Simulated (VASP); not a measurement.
**A VASP study of NiTe2 (Melonite) (r2SCAN + rVV10): structure first, properties next**

Aim: relax NiTe2 (Melonite) with r2SCAN + rVV10, compute its properties on that cell and hold them against experiment. The steps: relaxing cell and atoms (r2SCAN + rVV10), single point with fields (r2SCAN + rVV10), band structure (r2SCAN + rVV10), density of states (r2SCAN + rVV10), zone-centre phonons (r2SCAN + rVV10) and band structure (r2SCAN + rVV10 + SOC). The start is a cell from a database of measured crystal structures.

Method: r2SCAN with rVV10, spin-polarised from a ferromagnetic start (one magnetic atom a cell); plane waves and PAW (Ni, Te), in the first sound run; inputs show where later runs differ, in VASP 6.6.1.

The experiments to compare with:

“Topological Type-II Dirac Fermions Approaching the Fermi Level in a Transition Metal Dichalcogenide NiTe2” (2018, arxiv:1808.07610) reports for NiTe2, CdI2-type trigonal (1T), by powder XRD, Rietveld (crystals grown from Te solution, 300 K): lattice constant a (a from Rietveld refinement) 3.855 ± 0.0009 Å; Raman mode (Eg (tentative assignment)) about 76 cm⁻¹ [tentative assignment: paper says the peak is probably the Eg mode].

Most raw output is cut from this account.

The database entry behind the starting cell differs from later determinations by our own check (c about 0.7 % long), so it need not match the best structure at ambient conditions.

**1. Starting point**

Before any relaxation, the start is as follows. The structure is trigonal, space group P-3m1 (No. 164). Conventional cell: a = 3.861 Å, b = 3.861 Å, c = 5.297 Å, α = 90.00°, β = 90.00°, γ = 120.00°. Nearest to Ni lie 6 Te at 2.59 Å. Te has 3 Ni at 2.59 Å nearest. Farther neighbours and most contacts between anions are not listed.

**2. Relaxing cell and atoms (r2SCAN + rVV10)**

The start need not lie at this functional's minimum. ISIF = 3 frees volume, shape and positions, and EDIFFG sets the threshold on forces and stress at which the search stops. r2SCAN adds the kinetic-energy density, costs more than a GGA and is run with LASPH. LUSE_VDW switches on a nonlocal correlation term for dispersion.

INCAR reads:

```
SYSTEM = NiTe2
PREC = Accurate
ENCUT = 400
EDIFF = 1E-06
NELM = 100
ISMEAR = 0
SIGMA = 0.05
LREAL = .FALSE.
ALGO = Normal
METAGGA = R2SCAN
LUSE_VDW = .TRUE.
IVDW_NL = 2
BPARAM = 11.95
CPARAM = 0.0093
LASPH = .TRUE.
NBANDS = 18
ISPIN = 2
MAGMOM = 1 0 0
LMAXMIX = 4
LORBIT = 11
LWAVE = .FALSE.
LCHARG = .FALSE.
KPAR = 2
IBRION = 2
NSW = 60
ISIF = 3
EDIFFG = -0.01
```

POSCAR reads:

```
NiTe2
1.0
    3.8610000000      0.0000000000      0.0000000000
   -1.9305000000      3.3437240840      0.0000000000
    0.0000000000      0.0000000000      5.2970000000
Ni Te
1 2
Direct
    0.0000000000      0.0000000000      0.0000000000
    0.3333333333      0.6666666667      0.2500000000
    0.6666666667      0.3333333333      0.7500000000
```

KPOINTS reads:

```
Automatic mesh
0
Gamma
8 8 5
0 0 0
```

Potentials, in the order of the species: Ni and Te (PBE family, release 64).

Run with:

```sh
> mpirun -np 2 vasp_std
```

It took 8.2 min on 2 MPI ranks of Intel Xeon Platinum 8488C (Sapphire Rapids), shared host; peak memory 0.69 GiB.

The cell holds one magnetic atom, so no antiferromagnetic order fits into it. The k-mesh is coarse for a metal. The PAW data sets were made with PBE, which is usual practice but a small mismatch for other functionals. The run keeps the 12 symmetry operations of its start, so it cannot find a distortion of lower symmetry.

Relaxation path:

```csv
step,energy less that of the first step (eV),largest force (eV/Å),pressure (GPa),volume (Å³)
1,0.0000,0.1812,-1.10,68.38
2,-0.0009,0.0532,1.18,66.84
3,-0.0036,0.0613,0.14,67.56
4,-0.0042,0.0340,0.09,67.65
5,-0.0044,0.0005,0.03,67.76
```

```csv
"conventional cell, symmetrised",before,after,change
a (Å),3.861,3.858,-0.1 %
b (Å),3.861,3.858,-0.1 %
c (Å),5.297,5.256,-0.8 %
volume (Å³/atom),22.79,22.59,-0.9 %
```

The atoms that moved most (Å, as changes of fractional coordinates times the final cell):

| atom | dx | dy | dz | length |
| --- | --- | --- | --- | --- |
| Te2 | 0.000 | 0.000 | -0.011 | 0.011 |
| Te3 | 0.000 | 0.000 | 0.011 | 0.011 |

The relaxed structure:

```cif
data_structure
_symmetry_space_group_name_H-M 'P 1'
_symmetry_Int_Tables_number 1
_cell_length_a 3.8581
_cell_length_b 3.8581
_cell_length_c 5.2562
_cell_angle_alpha 90.000
_cell_angle_beta 90.000
_cell_angle_gamma 120.000
_cell_volume 67.76
loop_
_atom_site_label
_atom_site_type_symbol
_atom_site_fract_x
_atom_site_fract_y
_atom_site_fract_z
_atom_site_occupancy
Ni1 Ni 0.00000 0.00000 0.00000 1
Te2 Te 0.33333 0.66667 0.24783 1
Te3 Te 0.66667 0.33333 0.75217 1
```

This step gave:

* electrons: 22
* bands: 18
* irreducible k-points: 40
* symmetry operations: 12
* free energy (TOTEN): -62.9271 eV
* energy at zero smearing: -62.9264 eV
* Fermi energy: 8.092 eV
* pressure: 0.02568 GPa
* moment of the cell, from the last line of the log: 0.2588 μB
* metallic: yes
* SCF cycles over all ionic steps: 50

Spin moment in the PAW sphere by atom:

```csv
atom,spin moment in the PAW sphere (μB)
Ni1,0.227
Te2,0.005
Te3,0.005
```

It ends with a largest force of 0.001 eV/Å and a pressure of 0.03 GPa. The volume lies -0.9 % from that of the database's start, which holds the thermal and zero-point expansion of its experiment.

**3. Single point with fields (r2SCAN + rVV10)**

A single point on the relaxed cell gives a clean self-consistent state, with density, ELF and potential written out.

INCAR: that of step 2 with these lines changed.

```diff
@@ -21,7 +21,5 @@
 LWAVE = .FALSE.
-LCHARG = .FALSE.
-KPAR = 2
-IBRION = 2
-NSW = 60
-ISIF = 3
-EDIFFG = -0.01
+LCHARG = .TRUE.
+ISIF = 2
+LELF = .TRUE.
+LVHAR = .TRUE.
```

POSCAR reads:

```
NiTe2
1.0
    3.8581122831      0.0000000000      0.0000000000
   -1.9290561415      3.3412232478      0.0000000000
    0.0000000000      0.0000000000      5.2562378398
Ni Te
1 2
Direct
    0.0000000000      0.0000000000      0.0000000000
    0.3333333333      0.6666666667      0.2478303056
    0.6666666667      0.3333333333      0.7521696944
```

KPOINTS is that of step 2.

Run with:

```sh
> mpirun -np 2 vasp_std
```

It took 2.4 min on 2 MPI ranks; peak memory 0.47 GiB; 4.6 min of CPU time.

With spin, VASP writes an ELF for each channel.

Numbers from this step:

* SCF cycles: 17
* free energy (TOTEN): -62.9264 eV
* energy at zero smearing: -62.9258 eV
* pressure: -0.05082 GPa

Valence electrons inside each PAW sphere by angular momentum. Sphere charges, by row:

```csv
atom,s (e),p (e),d (e),tot (e)
Ni1,0.449,0.529,8.382,9.359
Te2,1.405,1.905,0.063,3.374
Te3,1.405,1.905,0.063,3.374
```

Spin density in the ac plane at fractional y = 0.000, with atoms of Ni within 0.2 Å of it.

Values in e/Å³, 19 rows by 14 columns, each cell a mean:
```
0.33 0.24 0.07 0.01 0.00 0.00 0.00 0.00 0.00 0.00 0.00 0.01 0.12 0.27
0.11 0.10 0.03 0.00 0.00 0.00 0.00 0.00 0.00 0.00 0.00 0.01 0.05 0.11
0.01 0.01 0.00 0.00 0.00 0.00 0.00 0.00 0.00 0.00 0.00 0.00 0.01 0.01
0.00 0.00 0.00 0.00 0.00 0.00 0.00 0.00 0.00 0.00 0.00 0.00 0.00 0.00
0.00 0.00 0.00 0.00 0.00 0.00 0.00 0.00 0.00 0.00 0.00 0.00 0.00 0.00
0.00 0.00 0.00 0.00 0.00 0.00 0.00 0.00 0.00 0.00 0.00 0.00 0.00 0.00
0.00 0.00 0.00 0.00 0.00 0.00 0.00 0.00 0.00 0.00 0.00 0.00 0.00 0.00
0.00 0.00 0.00 0.00 0.00 0.00 0.00 0.00 0.00 0.00 0.00 0.00 0.00 0.00
0.00 0.00 0.00 0.00 0.00 0.00 0.00 0.00 0.00 0.00 0.00 0.00 0.00 0.00
0.00 0.00 0.00 0.00 0.00 0.00 0.00 0.00 0.00 0.00 0.00 0.00 0.00 0.00
0.00 0.00 0.00 0.00 0.00 0.00 0.00 0.00 0.00 0.00 0.00 0.00 0.00 0.00
0.00 0.00 0.00 0.00 0.00 0.00 0.00 0.00 0.00 0.00 0.00 0.00 0.00 0.00
0.00 0.00 0.00 0.00 0.00 0.00 0.00 0.00 0.00 0.00 0.00 0.00 0.00 0.00
0.00 0.00 0.00 0.00 0.00 0.00 0.00 0.00 0.00 0.00 0.00 0.00 0.00 0.00
0.00 0.00 0.00 0.00 0.00 0.00 0.00 0.00 0.00 0.00 0.00 0.00 0.00 0.00
0.00 0.00 0.00 0.00 0.00 0.00 0.00 0.00 0.00 0.00 0.00 0.00 0.00 0.00
0.06 0.06 0.02 0.00 0.00 0.00 0.00 0.00 0.00 0.00 0.00 0.00 0.03 0.06
0.28 0.21 0.06 0.00 0.00 0.00 0.00 0.00 0.00 0.00 0.00 0.01 0.11 0.23
0.43 0.28 0.08 0.01 0.00 0.00 0.00 0.00 0.00 0.00 0.00 0.02 0.13 0.33
```
Columns run along a (3.9 Å), rows up along c (5.3 Å). Atoms in or near the plane, at fractional coordinates: Ni at (0.00, 0.00).

Electrostatic potential energy in the ac plane at fractional y = 0.000, with atoms of Ni within 0.2 Å of it. With pseudopotentials it is smooth inside the atoms' cores, unlike the true potential.

Ten even steps from '_' (-68 eV) to '@' (4 eV), each cell a mean:
```
____++%%@@@@@@@@@@@@@@##--__
::==##%%@@@@@@@@@@@@@@%%**--
####%%@@@@@@%%%%@@@@@@@@%%##
@@@@@@@@@@%%%%%%%%@@@@@@@@@@
@@@@@@@@@@%%%%%%%%@@@@@@@@@@
@@@@@@@@@@@@%%%%%%@@@@@@@@@@
@@@@@@@@@@@@@@@@@@@@@@@@@@@@
@@@@@@@@@@@@@@@@@@@@@@@@@@@@
@@@@@@@@@@@@@@@@@@@@@@@@@@@@
@@@@@@@@@@@@@@@@@@@@@@@@@@@@
@@@@@@@@@@@@@@@@@@@@@@@@@@@@
@@@@@@@@@@@@@@@@@@@@@@@@@@@@
@@@@@@@@@@@@%%%%%%@@@@@@@@@@
@@@@@@@@@@%%%%%%%%@@@@@@@@@@
@@@@@@@@@@%%%%%%%%@@@@@@@@@@
%%%%@@@@@@@@%%%%%%@@@@@@%%%%
==++##%%@@@@@@@@@@@@@@%%##++
__..++%%@@@@@@@@@@@@@@##==__
____==%%@@@@@@@@@@@@@@##::__
```
Columns run along a (3.9 Å; values clipped at the 3rd and 97th percentile), rows up along c (5.3 Å). Atoms in or near the plane, at fractional coordinates: Ni at (0.00, 0.00).

Valence density in the ac plane at fractional y = 0.000, with atoms of Ni within 0.2 Å of it. It is the smooth field of the valence electrons, not physical close to the nuclei.

Ten steps, logarithmic in the rise over the least value, from '0' (0 e/Å³) to '9' (13 e/Å³), each cell a mean:
```
98632111122478
76422222222357
44222222222234
22222222222222
11112222222111
00111222221100
00011122211000
00001111110000
00000111110000
00000111110000
00000111110000
00001122111000
00011222221100
11112222221111
21122222222112
33222222222223
66422222222346
98532211122468
99632111122479
```
Columns run along a (3.9 Å), rows up along c (5.3 Å). Atoms in or near the plane, at fractional coordinates: Ni at (0.00, 0.00).

In this run the pressure is -0.05 GPa, small enough to go on.

**4. Band structure (r2SCAN + rVV10)**

This step: r2SCAN with rVV10, spin-polarised from a ferromagnetic start; plane waves and PAW (Ni, Te) (VASP 6.6.1).

Levels along the symmetry lines show where the bands peak and cross; KPOINTS_OPT computes them in the converged potential.

INCAR: that of step 3 with these lines changed.

```diff
@@ -15,5 +15,5 @@
 LASPH = .TRUE.
-NBANDS = 18
+NBANDS = 25
 ISPIN = 2
-MAGMOM = 1 0 0
+MAGMOM = 0.227 0.005 0.005
 LMAXMIX = 4
@@ -21,5 +21,3 @@
 LWAVE = .FALSE.
-LCHARG = .TRUE.
-ISIF = 2
-LELF = .TRUE.
-LVHAR = .TRUE.
+LCHARG = .FALSE.
+KPAR = 2
```

POSCAR is that of step 3.

KPOINTS is that of step 3.

KPOINTS_OPT reads:

```
Line mode
16
Line-mode
Reciprocal
  0.00000000   0.00000000   0.00000000 GAMMA
  0.50000000   0.00000000   0.00000000 M

  0.50000000   0.00000000   0.00000000 M
  0.33333333   0.33333333   0.00000000 K

  0.33333333   0.33333333   0.00000000 K
  0.00000000   0.00000000   0.00000000 GAMMA

  0.00000000   0.00000000   0.00000000 GAMMA
  0.00000000   0.00000000   0.50000000 A

  0.00000000   0.00000000   0.50000000 A
  0.50000000   0.00000000   0.50000000 L

  0.50000000   0.00000000   0.50000000 L
  0.33333333   0.33333333   0.50000000 H

  0.33333333   0.33333333   0.50000000 H
  0.00000000   0.00000000   0.50000000 A

  0.50000000   0.00000000   0.50000000 L
  0.50000000   0.00000000   0.00000000 M

  0.33333333   0.33333333   0.00000000 K
  0.33333333   0.33333333   0.50000000 H
```

Run with:

```sh
> mpirun -np 2 vasp_std
```

Elapsed: 6.2 min, on 2 MPI ranks; peak memory 0.69 GiB; 12 min of CPU time.

Spin-orbit coupling is off here; with elements this heavy it splits and shifts levels by tenths of an eV or more.

Numbers from this step:

| Item | Value |
| --- | --- |
| bands | 25 |
| pressure | -0.1098 GPa |

Spin up. Electronic bands along the path, in eV, zero at the Fermi level; # counts the bands kept:

```csv
point,#6,#7,#8,#9,#10,#11,#12,#13
Γ,-2.00,0.23,0.23,0.81,0.81,2.48,4.01,6.03
0.47 of the way,-2.34,-1.85,-1.38,-0.49,1.56,1.81,4.35,7.09
M,-3.15,-2.38,-2.32,-2.04,-0.13,2.00,3.44,6.29
0.53 of the way,-2.64,-2.37,-2.22,-1.50,-0.36,0.54,3.92,5.28
K,-2.44,-2.18,-1.74,-1.74,-0.55,-0.55,3.39,7.75
0.53 of the way,-2.36,-1.99,-1.91,0.36,0.60,1.51,4.96,5.87
Γ,-2.00,0.23,0.23,0.81,0.81,2.48,4.01,6.03
0.53 of the way,-1.97,-0.15,-0.15,0.93,1.28,1.28,4.42,6.03
A,-1.76,-0.83,-0.34,-0.34,1.56,1.56,5.04,5.61
0.53 of the way,-2.28,-1.59,-1.11,-0.50,0.58,0.58,4.31,5.59
L,-2.36,-2.28,-2.28,-0.39,0.32,1.08,4.72,5.34
0.53 of the way,-2.51,-2.36,-2.06,-1.85,1.59,1.92,5.76,6.71
H,-2.83,-2.38,-2.10,-2.10,2.16,2.16,7.30,7.30
0.47 of the way,-2.30,-1.68,-1.62,-1.31,0.67,1.35,5.56,6.34
A,-1.76,-0.83,-0.34,-0.34,1.56,1.56,5.04,5.61
jump to L,-2.36,-2.28,-2.28,-0.39,0.32,1.08,4.72,5.34
0.47 of the way,-2.48,-2.38,-2.31,-1.39,0.95,1.03,3.69,4.75
M,-3.15,-2.38,-2.32,-2.04,-0.13,2.00,3.44,6.29
jump to K,-2.44,-2.18,-1.74,-1.74,-0.55,-0.55,3.39,7.75
0.47 of the way,-3.02,-2.38,-1.96,-1.96,0.60,0.60,4.74,7.97
H,-2.83,-2.38,-2.10,-2.10,2.16,2.16,7.30,7.30
```

Of the projections kept (Ni, Te), the largest for each band there; the rest of the weight can lie on other orbitals:

```
point       #6       #7       #8       #9      #10      #11      #12      #13
    Γ  Ni 0.96  Te 0.85  Te 0.85  Te 0.52  Te 0.52  Te 0.99  Te 0.76  Ni 0.58
    M  Te 0.82  Ni 1.00  Ni 0.99  Ni 0.87  Ni 0.66  Te 0.65  Ni 0.61  Te 0.61
    K  Ni 0.99  Te 0.78  Ni 0.79  Ni 0.79  Ni 0.72  Ni 0.72  Ni 0.60  Te 0.73
    Γ  Ni 0.96  Te 0.85  Te 0.85  Te 0.52  Te 0.52  Te 0.99  Te 0.76  Ni 0.58
    A  Te 0.95  Ni 0.57  Te 0.89  Te 0.89  Te 0.56  Te 0.56  Te 0.61  Ni 0.52
    L  Ni 0.98  Te 0.78  Ni 0.98  Te 0.87  Ni 0.51  Ni 0.52  Te 0.53  Te 0.94
```

Spin down. Electronic bands along the path, in eV, zero at the Fermi level; # counts the bands kept:

```csv
point,#6,#7,#8,#9,#10,#11,#12,#13
Γ,-1.85,0.22,0.22,1.05,1.05,2.48,4.02,6.07
0.47 of the way,-2.20,-1.71,-1.27,-0.31,1.67,1.99,4.39,7.11
M,-3.06,-2.21,-2.16,-1.78,0.16,2.21,3.51,6.32
0.53 of the way,-2.52,-2.19,-2.06,-1.36,-0.01,0.80,3.96,5.32
K,-2.29,-2.18,-1.63,-1.63,-0.15,-0.15,3.43,7.79
0.53 of the way,-2.22,-1.87,-1.76,0.40,0.86,1.68,4.99,5.90
Γ,-1.85,0.22,0.22,1.05,1.05,2.48,4.02,6.07
0.53 of the way,-1.83,-0.14,-0.14,0.93,1.50,1.50,4.43,6.05
A,-1.74,-0.76,-0.34,-0.34,1.80,1.80,5.04,5.62
0.53 of the way,-2.12,-1.34,-1.06,-0.47,0.76,0.84,4.35,5.63
L,-2.21,-2.15,-2.08,-0.41,0.59,1.31,4.77,5.38
0.53 of the way,-2.27,-2.16,-1.93,-1.66,1.73,2.11,5.81,6.73
H,-2.41,-2.22,-1.94,-1.94,2.32,2.32,7.34,7.34
0.47 of the way,-2.16,-1.53,-1.40,-1.14,0.84,1.51,5.62,6.37
A,-1.74,-0.76,-0.34,-0.34,1.80,1.80,5.04,5.62
jump to L,-2.21,-2.15,-2.08,-0.41,0.59,1.31,4.77,5.38
0.47 of the way,-2.32,-2.21,-2.15,-1.21,1.14,1.25,3.74,4.79
M,-3.06,-2.21,-2.16,-1.78,0.16,2.21,3.51,6.32
jump to K,-2.29,-2.18,-1.63,-1.63,-0.15,-0.15,3.43,7.79
0.47 of the way,-2.73,-2.23,-1.79,-1.79,0.84,0.84,4.78,8.01
H,-2.41,-2.22,-1.94,-1.94,2.32,2.32,7.34,7.34
```

Of the projections kept (Ni, Te), the largest for each band there; the rest of the weight can lie on other orbitals:

| point | #6 | #7 | #8 | #9 | #10 | #11 | #12 | #13 |
| --- | --- | --- | --- | --- | --- | --- | --- | --- |
| Γ | Ni 0.96 | Te 0.84 | Te 0.84 | Ni 0.52 | Ni 0.52 | Te 0.99 | Te 0.76 | Ni 0.57 |
| M | Ni 0.81 | Ni 1.00 | Ni 0.99 | Ni 0.85 | Ni 0.72 | Te 0.60 | Ni 0.61 | Te 0.65 |
| K | Ni 0.99 | Te 0.77 | Ni 0.82 | Ni 0.82 | Ni 0.77 | Ni 0.77 | Ni 0.60 | Te 0.73 |
| Γ | Ni 0.96 | Te 0.84 | Te 0.84 | Ni 0.52 | Ni 0.52 | Te 0.99 | Te 0.76 | Ni 0.57 |
| A | Te 0.95 | Ni 0.59 | Te 0.89 | Te 0.89 | Te 0.51 | Te 0.51 | Te 0.61 | Ni 0.52 |
| L | Ni 1.00 | Ni 0.99 | Ni 0.94 | Te 0.87 | Ni 0.57 | Ni 0.57 | Te 0.53 | Te 0.94 |

There is no gap at this level.

**5. Density of states (r2SCAN + rVV10)**

A density of states needs more k-points than a total energy; ISMEAR = -5 takes tetrahedra, and LORBIT projects the states on the PAW spheres. The mesh is finer than in the run before.

INCAR: that of step 4 with these lines changed.

```diff
@@ -5,3 +5,3 @@
 NELM = 100
-ISMEAR = 0
+ISMEAR = -5
 SIGMA = 0.05
@@ -23 +23,2 @@
 KPAR = 2
+NEDOS = 2001
```

POSCAR is that of step 4.

KPOINTS reads:

```
Automatic mesh
0
Gamma
12 12 8
0 0 0
```

Run with:

```sh
> mpirun -np 2 vasp_std
```

Wall time 7.4 min (2 MPI ranks); peak memory 0.92 GiB.

The moments of the start collapse, so the state is non-magnetic; other starts or orders were not tried. With tetrahedra the forces and stress of a metal are not exact derivatives of the energy.

Numbers from this step:

| Quantity | Value |
| --- | --- |
| SCF cycles | 19 |
| irreducible k-points | 131 |
| free energy (TOTEN) | -62.9325 eV |
| Fermi energy | 8.166 eV |
| pressure | -0.1694 GPa |
| DOS at the Fermi level | 1.438 states/eV/cell |

The spin moment in the PAW sphere vanishes on all atoms.

The density of states has structure finer than the step of the table below, so its rows give means over 0.5 eV, whole bins alone (the curve runs from -12.0 to 6.27 eV). Peaks (eV: height): total -11.46: 3.07, -3.84: 5.40, -2.82: 5.36, -2.31: 15.3; Ni d -2.31: 13.3; Te p -5.75: 0.819, -3.84: 1.33, -2.89: 0.842, 1.50: 1.04; Ni p -3.84: 0.117, -2.08: 0.123, -1.50: 0.134, 5.68: 0.110; Te s -11.46: 2.07.

States under -12.0 eV and over 6.3 eV are left out; both spin channels agree and are summed. The density of states by energy, zero at the Fermi level; means over each step; values in states/eV/cell:

```
energy (eV)    total    Ni d     Te p     Ni p     Te s     Ni s
      -11.5     2.33  0.0660   0.0171   0.0346     1.57   0.0192
      -11.0    1.000  0.0256  0.00577   0.0186    0.701  0.00413
      -10.5  0.00485  7.1e-5   1.3e-5   1.2e-4  0.00347   4.2e-6
      -10.0        0       0        0        0        0        0
       -9.5        0       0        0        0        0        0
       -9.0        0       0        0        0        0        0
       -8.5        0       0        0        0        0        0
       -8.0        0       0        0        0        0        0
       -7.5        0       0        0        0        0        0
       -7.0   0.0129  6.2e-4  0.00401   6.1e-5   1.3e-4  0.00166
       -6.5    0.615  0.0319    0.192  0.00717   0.0108   0.0714
       -6.0     1.92   0.116    0.608   0.0364   0.0466    0.187
       -5.5     1.99   0.188    0.647   0.0564   0.0597   0.0901
       -5.0     1.38   0.185    0.434   0.0406   0.0512   0.0614
       -4.5     1.81   0.329    0.552   0.0594   0.0530   0.0672
       -4.0     3.16    1.17    0.833   0.0834   0.0414   0.0495
       -3.5     3.73    1.63    0.887   0.0850   0.0361   0.0442
       -3.0     4.02    2.32    0.697   0.0814   0.0291   0.0244
       -2.5     5.88    4.46    0.464   0.0750   0.0181   0.0432
       -2.0     5.18    3.82    0.478   0.0933   0.0348   0.0422
       -1.5     2.77    1.33    0.619    0.120   0.0491   0.0163
       -1.0     1.56   0.471    0.500   0.0873   0.0339  0.00900
       -0.5     1.15   0.294    0.409   0.0617   0.0285  0.00444
        0.0     1.44   0.511    0.415   0.0353   0.0446   0.0102
        0.5     1.97   0.634    0.643   0.0337   0.0520   0.0125
        1.0     1.82   0.521    0.684   0.0233   0.0350   0.0103
        1.5     2.31   0.582     1.00   0.0235   0.0263   0.0112
        2.0     1.05   0.218    0.520  0.00659  0.00727  0.00187
        2.5  0.00743  2.1e-4  0.00473   5.1e-5   5.1e-5        0
        3.0        0       0        0        0        0        0
        3.5    0.226  0.0242   0.0156  0.00153  0.00232   0.0372
        4.0    0.934  0.0663   0.0788   0.0174   0.0131    0.168
        4.5     1.13  0.0497    0.108   0.0442   0.0255    0.182
        5.0     1.45  0.0567    0.135   0.0687   0.0405    0.173
        5.5     1.59  0.0698    0.132   0.0673   0.0395    0.112
        6.0     1.66  0.0659    0.135   0.0896   0.0451   0.0878
```

Force by atom:

```csv
atom,x (eV/Å),y (eV/Å),z (eV/Å),size
Ni1,0.0000,0.0000,0.0000,0.0000
Te2,0.0000,0.0000,-0.0584,0.0584
Te3,0.0000,0.0000,0.0584,0.0584
```

The finer mesh and the other smearing move the Fermi level by +0.07 eV from the 8×8×5 run, one measure of the sampling error in the zero of the bands above. Of the states within 0.3 eV of the Fermi level, the largest shares in the PAW spheres are Ni d 35 % and Te p 29 %. The rest lies in smaller channels or between the spheres.

**6. Zone-centre phonons (r2SCAN + rVV10)**

Zone-centre modes test whether the atoms sit at a minimum within this cell. IBRION = 6 takes the force constants from differences of forces between displaced cells, so the forces must be tight.

INCAR reads:

```
SYSTEM = NiTe2
PREC = Accurate
ENCUT = 400
EDIFF = 1E-08
NELM = 100
ISMEAR = 1
SIGMA = 0.2
LREAL = .FALSE.
ALGO = Normal
METAGGA = R2SCAN
LUSE_VDW = .TRUE.
IVDW_NL = 2
BPARAM = 11.95
CPARAM = 0.0093
LASPH = .TRUE.
NBANDS = 18
ISPIN = 2
MAGMOM = 0.227 0.005 0.005
LMAXMIX = 4
LORBIT = 11
LWAVE = .FALSE.
LCHARG = .FALSE.
KPAR = 2
IBRION = 6
NFREE = 2
POTIM = 0.015
ISIF = 2
NSW = 1
```

POSCAR is that of step 5.

KPOINTS is that of step 5.

Run with:

```sh
> mpirun -np 2 vasp_std
```

The job ended after 65 min (2 MPI ranks; peak memory 2.5 GiB; 2.2 h of CPU time).

The last energy, forces, stress and levels in OUTCAR belong to the last displaced cell, not to the cell of POSCAR.

This step gave:

| Property | Result |
| --- | --- |
| bands | 18 |
| pressure of the cell | -0.1997 GPa |
| largest force of the cell | 0.02720 eV/Å |

The modes at Γ (shares of kinetic energy by element, %):

```csv
mode,frequency (cm⁻¹),symmetry,Ni %,Te %
1,-2.6,acoustic,20,80
2,-1.0,acoustic,18,82
3,-1.0,acoustic,18,82
4,79.2,Eg,0,100
5,79.2,Eg,0,100
6,142.4,A1g,0,100
7,206.6,A2u,80,20
8,224.4,Eu,82,18
9,224.4,Eu,82,18
```

Displacements in mode 4 (79.2 cm⁻¹), the largest set to 1:
```
Ni1  0.00  0.00  0.00
Te2 -0.71  1.00  0.00
Te3  0.71 -1.00  0.00
```

Displacements in mode 8 (224.4 cm⁻¹), the largest set to 1:
```
Ni1  0.71 -1.00  0.00
Te2 -0.16  0.23  0.00
Te3 -0.16  0.23  0.00
```

The three acoustic modes lie within 2.6 cm⁻¹ of zero, and all others are real. By the characters of their eigenvectors the optical modes sort into (cm⁻¹) Raman active: Eg 79, A1g 142; infrared active: A2u 207, Eu 224. With a centre of inversion no mode is active in both.

[end of part 1 of 2]

[Lines on the potential files, build, host, timing and source positions are cut from VASP's logs without a mark.]

[Logs are printed without paths, hosts, clocks, repeated set-up lines and the standing remarks that a program may print on its own settings, such as how far it seeks lower states.]

[Hosts, paths, dates, database ids (printed as entryN), source tags and the programs' standing remarks are cut or masked in the printed files.]

[A measured line is paired with the nearest computed mode of its activity, which favours agreement.]

[In band tables of VASP the shares of atoms and orbitals are scaled to a sum of 1 inside the atoms' spheres.]
